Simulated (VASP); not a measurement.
# Shielding tensors and field gradients of LiCl

What are the shielding tensors of LiCl? The cell is of the wurtzite type, one of the forms listed for this formula. The start is a computed cell from the Materials Project.

Program: VASP 6.6.1. Level of theory: LDA; plane waves and PAW (Cl, Li_sv), in the first sound run; inputs show where later runs differ. Results are calculated unless marked as measured.

## 1. The structure

The structure is hexagonal, space group P6_3mc (No. 186). The conventional cell has a = 3.925 Å, b = 3.925 Å, c = 6.357 Å, α = 90.00°, β = 90.00°, γ = 120.00°. Nearest to Cl lie 4 Li at 2.40 Å. Nearest to Li lie 4 Cl at 2.40 Å. Farther neighbours and most contacts between anions are not listed.

Structure file:

```
Cl Li
1.0
     3.92488    0.00000    0.00000
    -1.96244    3.39905    0.00000
     0.00000    0.00000    6.35716
Cl Li
2 2
Cartesian
  0.0000 2.2660 6.3507
  1.9624 1.1330 3.1721
  0.0000 2.2660 2.3904
  1.9624 1.1330 5.5690
```

## 2. Ground state

A ground-state run shows first whether the cell has a gap, which the response steps need; its size sets how fine their mesh has to be.

Contents of INCAR:

```
SYSTEM = LiCl
PREC = Accurate
ENCUT = 650
EDIFF = 1E-07
NELM = 100
ISMEAR = 0
SIGMA = 0.01
LREAL = .FALSE.
ALGO = Normal
GGA = CA
NBANDS = 16
LORBIT = 11
LWAVE = .FALSE.
LCHARG = .FALSE.
KPAR = 4
```

Contents of POSCAR:

```
LiCl
1.0
    3.9248822083      0.0000000000      0.0000000000
   -1.9624411042      3.3990476993      0.0000000000
    0.0000000000      0.0000000000      6.3571610000
Cl Li
2 2
Direct
    0.3333333333      0.6666666667      0.9989840000
    0.6666666667      0.3333333333      0.4989840000
    0.3333333333      0.6666666667      0.3760170000
    0.6666666667      0.3333333333      0.8760170000
```

Contents of KPOINTS:

```
Automatic mesh
0
Gamma
6 6 3
0 0 0
```

PAW data sets: Cl and Li_sv (PBE family, release 64).

Run with:

```bash
> mpirun -np 4 vasp_std
```

The program printed:

```text
[banner, memory and clock lines left out]
running    4 mpi-ranks, on    1 nodes
 distrk:  each k-point on    1 cores,    4 groups
 distr:  one band on    1 cores,    1 groups

 POSCAR found type information on POSCAR ClLi
 POSCAR found :  2 types and       4 ions
|                                                                             |
|               ----> ADVICE to this user running VASP <----                  |
|                                                                             |
|     You enforced a specific xc type in the INCAR file but a different       |
|     [... a line on the potential file left out ...]
|     I HOPE YOU KNOW WHAT YOU ARE DOING!                                     |
|                                                                             |

 LDA part: xc-table for (Slater(with rela. corr.)+CA(PZ))
 , standard interpolation
 POSCAR, INCAR and KPOINTS ok, starting setup
 FFT: planning ... GRIDC
 FFT: planning ... GRID_SOFT
 FFT: planning ... GRID
 WAVECAR not read
 entering main loop
       N       E                     dE             d eps       ncg     rms          rms(c)
DAV:   1     0.148250661790E+03    0.14825E+03   -0.10059E+04   448   0.138E+03
DAV:   2     0.138310623960E+00   -0.14811E+03   -0.14228E+03   576   0.284E+02
DAV:   3    -0.153443663976E+02   -0.15483E+02   -0.15423E+02   792   0.809E+01
DAV:   4    -0.162382162583E+02   -0.89385E+00   -0.89236E+00   680   0.175E+01
DAV:   5    -0.162889828882E+02   -0.50767E-01   -0.50761E-01   680   0.384E+00    0.282E+00
DAV:   6    -0.160505172408E+02    0.23847E+00   -0.43886E-01   584   0.329E+00    0.180E+00
DAV:   7    -0.160275373183E+02    0.22980E-01   -0.12146E-01   736   0.167E+00    0.974E-01
DAV:   8    -0.160297758331E+02   -0.22385E-02   -0.10663E-02   616   0.761E-01    0.160E-01
DAV:   9    -0.160299665944E+02   -0.19076E-03   -0.13517E-03   680   0.206E-01    0.725E-02
DAV:  10    -0.160301610514E+02   -0.19446E-03   -0.13295E-04   592   0.836E-02    0.153E-02
DAV:  11    -0.160301615276E+02   -0.47614E-06   -0.21004E-05   720   0.270E-02    0.437E-03
DAV:  12    -0.160301625487E+02   -0.10211E-05   -0.16434E-06   632   0.876E-03    0.148E-03
DAV:  13    -0.160301625583E+02   -0.95556E-08   -0.64753E-08   544   0.168E-03
   1 F= -.16030163E+02 E0= -.16030163E+02  d E =-.132783E-99
```

It took 12 s on 4 MPI ranks of Intel Xeon Platinum 8488C (Sapphire Rapids), shared host; peak memory 0.81 GiB; 46 s of CPU time.

The logs omit lines about the potential files and the build; timing stands in the text.

Parts of OUTCAR (step 2):

```text
ion  position               nearest neighbor table
   1  0.333  0.667  0.999-   3 2.40   4 2.40   4 2.40   4 2.40
   2  0.667  0.333  0.499-   4 2.40   3 2.40   3 2.40   3 2.40
   3  0.333  0.667  0.376-   1 2.40   2 2.40   2 2.40   2 2.40
   4  0.667  0.333  0.876-   2 2.40   1 2.40   1 2.40   1 2.40

  LATTYP: Found a hexagonal cell.
 ALAT       =     3.9248822083
 C/A-ratio  =     1.6197074619

 Subroutine GETGRP returns: Found 12 space group operations
 (whereof  6 operations were pure point group operations)

The static configuration has the point symmetry C_3v.
 The point group associated with its full space group is C_6v.

 Found     14 irreducible k-points:

   k-points           NKPTS =     14   k-points in BZ     NKDIM =     14   number of bands    NBANDS=     16

   dimension x,y,z NGX =    36 NGY =   36 NGZ =   54
   dimension x,y,z NGXF=    72 NGYF=   72 NGZF=  108

   ENCUT  =  650.0 eV  47.77 Ry    6.91 a.u.   8.16  8.16 13.22*2*pi/ulx,y,z

   NELECT =      20.0000    total number of electrons

 k-points in reciprocal lattice and weights: Automatic mesh
   0.00000000  0.00000000  0.00000000       0.009
   0.16666667  0.00000000  0.00000000       0.056
   0.33333333  0.00000000  0.00000000       0.056
   0.50000000  0.00000000  0.00000000       0.028
   0.16666667  0.16666667  0.00000000       0.056
   0.33333333  0.16666667  0.00000000       0.111
   0.33333333  0.33333333  0.00000000       0.019
   0.00000000  0.00000000  0.33333333       0.019
   0.16666667  0.00000000  0.33333333       0.111
[...]
0.33333333  0.16666667  0.33333333       0.222
   0.33333333  0.33333333  0.33333333       0.037

 average (electrostatic) potential at core
       1 -94.3716       2 -94.3716       3 -62.5455       4 -62.5455

 E-fermi :  -1.4063

 k-point     1 :       0.0000    0.0000    0.0000
  band No.  band energies     occupation
    ...
      6      -1.8878      2.00000
      7      -1.8878      2.00000
      8      -1.5732      2.00000
      9      -1.5732      2.00000
     10      -1.5546      2.00000
     11       3.9677      0.00000
     12       6.2727      0.00000
     13       8.1515      0.00000
     14       8.1515      0.00000
     15       8.5066      0.00000
    ...

 k-point     2 :       0.1667    0.0000    0.0000
  band No.  band energies     occupation
    ...
      6      -2.2902      2.00000
      7      -2.0405      2.00000
      8      -2.0057      2.00000
      9      -1.6381      2.00000
     10      -1.6345      2.00000
     11       4.5692      0.00000
     12       6.8112      0.00000
     13       7.8927      0.00000
     14       8.1117      0.00000
     15       8.5155      0.00000
    ...

 k-point     3 :       0.3333    0.0000    0.0000
  band No.  band energies     occupation
    ...
      6      -2.9078      2.00000
      7      -2.6547      2.00000
      8      -2.3008      2.00000
      9      -1.8785      2.00000
     10      -1.7837      2.00000
     11       5.5391      0.00000
     12       6.6961      0.00000
     13       7.0407      0.00000
     14       8.6001      0.00000
     15       8.6246      0.00000
    ...

  Total       -1.3942700     -1.3942700     -1.4815626      0.0000000      0.0000000      0.0000000
  in kB      -26.3396725    -26.3396725    -27.9887489      0.0000000      0.0000000      0.0000000
  external PRESSURE =     -26.8893646 kB  Pullay stress =       0.0000000 kB

  energy-cutoff  :      650.00
  volume of cell :       84.81
      direct lattice vectors                 reciprocal lattice vectors
     3.924882208  0.000000000  0.000000000     0.254784716  0.147100025  0.000000000
    -1.962441104  3.399047699  0.000000000     0.000000000  0.294200049  0.000000000
     0.000000000  0.000000000  6.357161000     0.000000000  0.000000000  0.157302922

 POSITION                                       TOTAL-FORCE (eV/Angst)
 -----------------------------------------------------------------------------------
     -0.00000      2.26603      6.35070        -0.000000      0.000000     -0.015857
      1.96244      1.13302      3.17212         0.000000     -0.000000     -0.015857
     -0.00000      2.26603      2.39040        -0.000000      0.000000      0.015857
      1.96244      1.13302      5.56898         0.000000     -0.000000      0.015857
 -----------------------------------------------------------------------------------
    total drift:                               -0.000000      0.000000      0.000410

  FREE ENERGIE OF THE ION-ELECTRON SYSTEM (eV)
  ---------------------------------------------------
  free  energy   TOTEN  =       -16.0301625583 eV

  energy  without entropy=      -16.0301625583  energy(sigma->0) =      -16.03016256

 total charge
# of ion       s       p       d       tot
------------------------------------------
    1        1.570   3.534   0.000   5.104
    2        1.570   3.534   0.000   5.104
    3        2.015   0.058   0.000   2.072
    4        2.015   0.058   0.000   2.072
--------------------------------------------------
tot          7.169   7.184   0.000  14.353

[... 3 further parts left out ...]
```

The gap is read on the k-mesh alone, so it is an upper bound where the band edges lie off the mesh. The PAW data sets were made with PBE, though LDA sets exist; this is a small mismatch.

A gap read on the k-mesh alone can miss the band edges.

Numbers from this step:

| Item | Value |
| --- | --- |
| free energy (TOTEN) | -16.03 eV |
| Fermi energy | -1.406 eV |
| pressure | -2.689 GPa |
| gap on the k-mesh | 5.522 eV |
| least direct gap on the k-mesh | 5.522 eV |

The cell has a gap of 5.52 eV on this mesh and a pressure of -2.7 GPa, which holds the misfit of the given cell and coordinates with this functional, and any error of cutoff, mesh and data sets.

(Continued in part 2 of 3.)

[Lines on the potential files, build, host, timing and source positions are cut from VASP's logs without a mark.]

[Logs are printed without paths, hosts, clocks, repeated set-up lines and the standing remarks that a program may print on its own settings, such as how far it seeks lower states.]

[Hosts, paths, dates, database ids (printed as entryN), source tags and the programs' standing remarks are cut or masked in the printed files.]
